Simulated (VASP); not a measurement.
# SiTe2 (P-3m1) in VASP: a series of runs

One crystal, SiTe2, is run at these levels: r2SCAN; tasks: single point.

Program: VASP 6.6.1. These are calculated values, not measurements. Logs are shortened: lines on timing, memory, paths and dates and some standing lists are left out, and cuts for length are marked.

## (1) The structure

The structure is trigonal, space group P-3m1 (No. 164). Conventional cell: a = 3.800 Å, b = 3.800 Å, c = 7.079 Å, α = 90.00°, β = 90.00°, γ = 120.00°. Around Si (site symmetry -3m) lie 6 Te at 2.72 Å. Te (site symmetry 3m) has 3 Si at 2.72 Å as nearest neighbours.

The cell comes from a database or a generator and needn't be the stable form of this composition.

## (2) Single point, r2SCAN

Contents of POSCAR:

```
SiTe2
1.0
    3.8004700000      0.0000000000      0.0000000000
   -1.9002350000      3.2913035663      0.0000000000
    0.0000000000      0.0000000000      7.0790860000
Si Te
1 2
Direct
    0.0000000000      0.0000000000      0.0000000000
    0.3333330000      0.6666670000      0.7734080000
    0.6666670000      0.3333330000      0.2265920000
```

Contents of INCAR.step1:

```
SYSTEM = SiTe2
ALGO = Normal ; EDIFF = 1E-4
ENCUT = 520 ; GGA = PE
ISMEAR = 0 ; LASPH = .TRUE.
LCHARG = .FALSE. ; LREAL = .FALSE.
LWAVE = .TRUE. ; NBANDS = 15
NELM = 100 ; PREC = Accurate
SIGMA = 0.01
```

Contents of INCAR.step2:

```
SYSTEM = SiTe2
ALGO = Normal ; EDIFF = 1E-7
ENCUT = 520 ; ISIF = 2
ISMEAR = 0 ; ISTART = 1
LASPH = .TRUE. ; LCHARG = .FALSE.
LMIXTAU = .TRUE. ; LREAL = .FALSE.
LWAVE = .FALSE. ; METAGGA = R2SCAN
NBANDS = 15 ; NELM = 100
PREC = Accurate ; SIGMA = 0.01
```

Contents of KPOINTS:

```
k-points
0
G
  3 3 1
  0 0 0
```

Potentials or basis: VASP PAW PBE potentials, release 64 (Si, Te).

On the command line:

```
cat potpaw_PBE.64/Si/POTCAR potpaw_PBE.64/Te/POTCAR > POTCAR
cp INCAR.step1 INCAR
mpirun -np 1 vasp_std > vasp.out
cp INCAR.step2 INCAR
mpirun -np 1 vasp_std > vasp.out
```

OUTCAR:

```text
SYSTEM = SiTe2
   EDIFF = 1E-7
   ENCUT = 520
   ISIF = 2
   ISMEAR = 0
   ISTART = 1
   LASPH = .TRUE.
   LREAL = .FALSE.
   METAGGA = R2SCAN
   NELM = 100
   PREC = Accurate

 ion  position               nearest neighbor table
   1  0.000  0.000  0.000-   2 2.72   3 2.72   2 2.72   3 2.72   3 2.72   2 2.72
   2  0.333  0.667  0.773-   1 2.72   1 2.72   1 2.72
   3  0.667  0.333  0.227-   1 2.72   1 2.72   1 2.72

  LATTYP: Found a hexagonal cell.
 ALAT       =     3.8004700000
 C/A-ratio  =     1.8626869835

  Lattice vectors:

 A1 = (   3.8004700000,   0.0000000000,   0.0000000000)
 A2 = (  -1.9002350000,   3.2913035663,   0.0000000000)
 A3 = (   0.0000000000,   0.0000000000,   7.0790860000)

Analysis of symmetry for initial positions (statically):
=====================================================================
 Subroutine PRICEL returns:
 Original cell was already a primitive cell.

 Routine SETGRP: Setting up the symmetry group for a
 hexagonal supercell.

 Subroutine GETGRP returns: Found 12 space group operations
 (whereof 12 operations were pure point group operations)
 out of a pool of 24 trial point group operations.

The static configuration has the point symmetry D_3d.

Analysis of symmetry for dynamics (positions and initial velocities):
=====================================================================
 Subroutine PRICEL returns:
 Original cell was already a primitive cell.

 Routine SETGRP: Setting up the symmetry group for a
 hexagonal supercell.

 Subroutine GETGRP returns: Found 12 space group operations
 (whereof 12 operations were pure point group operations)
 out of a pool of 24 trial point group operations.

The dynamic configuration has the point symmetry D_3d.

 Subroutine INISYM returns: Found 12 space group operations
 (whereof 12 operations are pure point group operations),
 and found     1 'primitive' translations

----------------------------------------------------------------------------------------

                                     Primitive cell

  volume of cell :      88.5488

  direct lattice vectors                    reciprocal lattice vectors
     3.800470000  0.000000000  0.000000000     0.263125350  0.151915492  0.000000000
    -1.900235000  3.291303566  0.000000000     0.000000000  0.303830984  0.000000000
     0.000000000  0.000000000  7.079086000     0.000000000  0.000000000  0.141261174

  length of vectors
     3.800470000  3.800470000  7.079086000     0.303830984  0.303830984  0.141261174

  position of ions in fractional coordinates (direct lattice)
     0.000000000  0.000000000  0.000000000
     0.333333000  0.666667000  0.773408000
     0.666667000  0.333333000  0.226592000

  ion indices of the primitive-cell ions
   primitive index   ion index
                 1           1
                 2           2
                 3           3

----------------------------------------------------------------------------------------

 KPOINTS: k-points

Automatic generation of k-mesh.
 Grid dimensions read from file:
 generate k-points for:    3    3    1

 Generating k-lattice:

  Cartesian coordinates                     Fractional coordinates (reciprocal lattice)
     0.087708450  0.050638497  0.000000000     0.333333333  0.000000000  0.000000000
     0.000000000  0.101276995  0.000000000     0.000000000  0.333333333  0.000000000
     0.000000000  0.000000000  0.141261174     0.000000000  0.000000000  1.000000000

  Length of vectors
     0.101276995  0.101276995  0.141261174

  Shift w.r.t. Gamma in fractional coordinates (k-lattice)
     0.000000000  0.000000000  0.000000000

 Subroutine IBZKPT returns following result:
 ===========================================

 Found      3 irreducible k-points:

 Following reciprocal coordinates:
            Coordinates               Weight
  0.000000  0.000000  0.000000      1.000000
  0.333333  0.000000  0.000000      6.000000
  0.333333  0.333333  0.000000      2.000000
   k-points           NKPTS =      3   k-points in BZ     NKDIM =      3   number of bands    NBANDS=     15
   number of dos      NEDOS =    301   number of ions     NIONS =      3
   total plane-waves  NPLWV =  42336
   dimension x,y,z NGX =    28 NGY =   28 NGZ =   54
   dimension x,y,z NGXF=    56 NGYF=   56 NGZF=  108
   ions per type =               1   2
   NGX,Y,Z   is equivalent  to a cutoff of  12.25, 12.25, 12.68 a.u.
   NGXF,Y,Z  is equivalent  to a cutoff of  24.50, 24.50, 25.36 a.u.
 SYSTEM =  SiTe2
   PREC   = accura    normal or accurate (medium, high low for compatibility)
   ISTART =      1    job   : 0-new  1-cont  2-samecut
   ICHARG =      0    charge: 1-file 2-atom 10-const
   ISPIN  =      1    spin polarized calculation?
   LNONCOLLINEAR =      F non collinear calculations
   LSORBIT =      F    spin-orbit coupling
   LASPH  =      T    aspherical Exc in radial PAW
   ENCUT  =  520.0 eV  38.22 Ry    6.18 a.u.   7.07  7.07 13.16*2*pi/ulx,y,z
   NELM   =    100;   NELMIN=  2; NELMDL=  0     # of ELM steps
   EDIFF  = 0.1E-06   stopping-criterion for ELM
   LREAL  =      F    real-space projection
   EDIFFG = 0.1E-05   stopping-criterion for IOM
   NSW    =      0    number of steps for IOM
   IBRION =     -1    ionic relax: 0-MD 1-quasi-New 2-CG
   NFREE  =      0    steps in history (QN), initial steepest desc. (CG)
   ISIF   =      2    stress and relaxation
   ISYM   =      2    0-nonsym 1-usesym 2-fastsym
   POTIM  = 0.5000    time-step for ionic-motion
   TEBEG  =    0.0;   TEEND  =   0.0 temperature during run
   PSTRESS=    0.0 pullay stress
   NELECT =      16.0000    total number of electrons
   NUPDOWN=      -1.0000    fix difference up-down
   EMIN   =  10.00;   EMAX   =-10.00  energy-range for DOS
   EFERMI =   0.00;   METHOD = LEGACY
   ISMEAR =     0;   SIGMA  =   0.01  broadening in eV -4-tet -1-fermi 0-gaus
   EFERMI_NEDOS =   21; number of points for ismear=-14 and -15
   IALGO  =     38    algorithm
   IMIX   =      4    mixing-type and parameters
     AMIX     =   0.40;   BMIX     =  1.00
     AMIX_MAG =   1.60;   BMIX_MAG =  1.00
  volume/ion in A,a.u.               =      29.52       199.19
  Fermi-wavevector in a.u.,A,eV,Ry     =   0.925523  1.748985 11.654660  0.856593
  Thomas-Fermi vector in A             =   2.051387
   LORBIT       =      0    0 simple, 1 ext, 2 COOP (PROOUT), +10 PAW based schemes
   METAGGA = R2SCAN    functional components
   LHFCALC =     F    Hartree Fock is set to
   AEXX    =    0.0000 exact exchange contribution
   IVDW    =     0    specifies the selected vdW correction
   LEPSILON=     F    determine dielectric tensor
   LRPA    =     F    only Hartree local field effects (RPA)
 non-spin polarized calculation
 Gauss-broadening in eV      SIGMA  =   0.01
  energy-cutoff  :      520.00
  volume of cell :       88.55
 maximum number of plane-waves:      2382
   NGX = 15   NGY = 15   NGZ = 27

 number of electron      16.0000001 magnetization

 Free energy of the ion-electron system (eV)
  ---------------------------------------------------
  ext. energy  EPLUGINS =         0.00000000
  ---------------------------------------------------
  free energy    TOTEN  =       -58.62026363 eV

  energy without entropy =      -58.62026363  energy(sigma->0) =      -58.62026363

 E-fermi :   5.3999     XC(G=0):  -9.3577

 val. band max:        5.3437902540   @ k =   0.0000   0.0000   0.0000
 cond. band min:       5.8143393558   @ k =   0.3333   0.0000   0.0000
 fundamental gap:      0.4705491018
 Fermi energy:         5.3999176930

 k-point     1 :       0.0000    0.0000    0.0000
  band No.  band energies     occupation
      1      -8.5338      2.00000
      2      -6.3826      2.00000
      3      -1.1331      2.00000
      4       4.4091      2.00000
      5       4.7167      2.00000
      6       4.7167      2.00000
      7       5.3438      2.00000
      8       5.3438      2.00000
      9       6.7551      0.00000
     10       8.9402      0.00000
     11       8.9403      0.00000
     12       8.9971      0.00000
     13      10.7485      0.00000
     14      12.5030      0.00000
     15      12.5030      0.00000

 k-point     2 :       0.3333    0.0000    0.0000
  band No.  band energies     occupation
      1      -7.1789      2.00000
      2      -5.5968      2.00000
      3      -1.6809      2.00000
      4       0.6090      2.00000
      5       1.9869      2.00000
      6       2.7625      2.00000
      7       4.4499      2.00000
      8       5.2112      2.00000
      9       5.8143      0.00000
     10       9.0515      0.00000
     11       9.8802      0.00000
     12       9.8876      0.00000
     13      10.8332      0.00000
     14      13.2256      0.00000
     15      14.3772      0.00000

 k-point     3 :       0.3333    0.3333    0.0000
  band No.  band energies     occupation
      1      -5.4823      2.00000
      2      -5.4823      2.00000
      3      -3.1221      2.00000
      4       0.9280      2.00000
      5       0.9280      2.00000
      6       1.0292      2.00000
      7       3.6653      2.00000
      8       3.6653      2.00000
      9       5.9601      0.00000
     10      10.6349      0.00000
     11      10.6349      0.00000
     12      11.1538      0.00000
     13      13.0112      0.00000
     14      13.4740      0.00000
     15      13.4740      0.00000

------------------------ aborting loop because EDIFF is reached ----------------------------------------

  FORCE on cell =-STRESS in cart. coord.  units (eV):
  Direction    XX          YY          ZZ          XY          YZ          ZX
  --------------------------------------------------------------------------------------
  -------------------------------------------------------------------------------------
  Total        2.8718034      2.8718034     -2.4862440      0.0000000      0.0000000      0.0000000
  in kB       51.9616407     51.9616407    -44.9854312      0.0000000      0.0000000      0.0000000
  external PRESSURE =      19.6459501 kB  Pullay stress =       0.0000000 kB

 VOLUME and BASIS-vectors are now :
 -----------------------------------------------------------------------------
  energy-cutoff  :      520.00
  volume of cell :       88.55
      direct lattice vectors                 reciprocal lattice vectors
     3.800470000  0.000000000  0.000000000     0.263125350  0.151915492  0.000000000
    -1.900235000  3.291303566  0.000000000     0.000000000  0.303830984  0.000000000
     0.000000000  0.000000000  7.079086000     0.000000000  0.000000000  0.141261174

 POSITION                                       TOTAL-FORCE (eV/Angst)
 -----------------------------------------------------------------------------------
      0.00000      0.00000      0.00000        -0.000000      0.000000      0.000000
     -0.00000      2.19420      5.47502         0.000000     -0.000000      0.422421
      1.90024      1.09710      1.60406         0.000000      0.000000     -0.422421
 -----------------------------------------------------------------------------------
    total drift:                               -0.000000      0.000000      0.000000

  FREE ENERGIE OF THE ION-ELECTRON SYSTEM (eV)
  ---------------------------------------------------
  free  energy   TOTEN  =       -58.6202636255 eV

  energy  without entropy=      -58.6202636255  energy(sigma->0) =      -58.62026363
```

It took 27 s on 1 thread of Intel Xeon Platinum 8559C (Emerald Rapids), shared host; peak memory 0.2 GiB.

What came out:

```yaml
Free_energy: -58.6203 eV
Pressure: 2.0 GPa
Largest_force: 0.422 eV/Å
Band_gap_on_the_k_mesh: 0.47 eV, indirect (least direct gap 0.60 eV)
```

Forces on the atoms (eV/Å):
```
Si   0.000  0.000  0.000
Te   0.000  0.000  0.422
Te   0.000  0.000 -0.422
```

Stress tensor (GPa, compression positive):
```
 5.20  0.00  0.00
 0.00  5.20  0.00
 0.00  0.00 -4.50
```

Levels at points of the mesh, in eV from the valence-band top:
| k point | band 4 | band 5 | band 6 | band 7 | band 8 | band 9 | band 10 | band 11 | band 12 | band 13 |
| --- | --- | --- | --- | --- | --- | --- | --- | --- | --- | --- |
| (0.00, 0.00, 0.00) | -0.93 | -0.63 | -0.63 | 0.00 | 0.00 | 1.41 | 3.60 | 3.60 | 3.65 | 5.40 |

Caveat: the k mesh is coarse (spacing up to 0.89 Å⁻¹), so the values aren't converged; the PAW data sets were made with another functional, which shifts forces and pressure a little; spin-orbit coupling is left out, which moves the levels of the heavy elements; an odd mesh through Γ misses points on the zone boundary, where band edges often lie.

## (3) Single point, r2SCAN

POSCAR is that of step 2.

Contents of INCAR.step1:

```
PREC = Accurate
ENCUT = 520
ISMEAR = 0
SIGMA = 0.01
LREAL = False
LASPH = True
NELM = 60
NBANDS = 15
GGA = PE
ALGO = Normal
EDIFF = 1E-4
LWAVE = True
LCHARG = False
```

Contents of INCAR.step2:

```
PREC = Accurate
ENCUT = 520
EDIFF = 1E-7
ISMEAR = 0
SIGMA = 0.01
LREAL = False
LASPH = True
NELM = 60
ALGO = Normal
ISIF = 2
LWAVE = False
LCHARG = True
METAGGA = R2SCAN
LMIXTAU = True
LELF = True
LVHAR = True
NBANDS = 15
ISTART = 1
```

Contents of KPOINTS:

```
Automatic mesh
0
Gamma
  3 3 2
```

Potentials or basis: VASP PAW PBE potentials, release 64 (Si, Te).

On the command line:

```
cat potpaw_PBE.64/Si/POTCAR potpaw_PBE.64/Te/POTCAR > POTCAR
cp INCAR.step1 INCAR
mpirun -np 1 vasp_std > vasp.out
cp INCAR.step2 INCAR
mpirun -np 1 vasp_std > vasp.out
```

Run time: 37 s. Hardware: 1 thread of Intel Xeon Platinum 8559C (Emerald Rapids), shared host; peak memory 0.2 GiB.

It converged, with:

| Property | Result |
| --- | --- |
| Free energy | -58.6836 eV |
| Pressure | 1.7 GPa |
| Largest force | 0.526 eV/Å |
| Band gap on the k mesh | 0.31 eV, indirect (least direct gap 0.61 eV) |

Forces on the atoms (eV/Å):
```
Si   0.000  0.000  0.000
Te   0.000  0.000  0.526
Te   0.000  0.000 -0.526
```

Stress tensor (GPa, compression positive):
```
 4.41  0.00  0.00
 0.00  4.41  0.00
 0.00  0.00 -3.69
```

Levels at points of the mesh, in eV from the valence-band top:
```tsv
k point	band 4	band 5	band 6	band 7	band 8	band 9	band 10	band 11	band 12	band 13
(0.00, 0.00, 0.00)	-0.99	-0.68	-0.68	-0.05	-0.05	1.36	3.54	3.54	3.61	5.35
(0.00, 0.00, 0.50)	-2.60	-0.70	-0.70	0.00	0.00	2.12	3.40	3.40	3.45	6.98
```

Caveat: the k mesh is coarse (spacing up to 0.64 Å⁻¹), so the values aren't converged; the PAW data sets were made with another functional, which shifts forces and pressure a little; spin-orbit coupling is left out, which moves the levels of the heavy elements; an odd mesh through Γ misses points on the zone boundary, where band edges often lie.
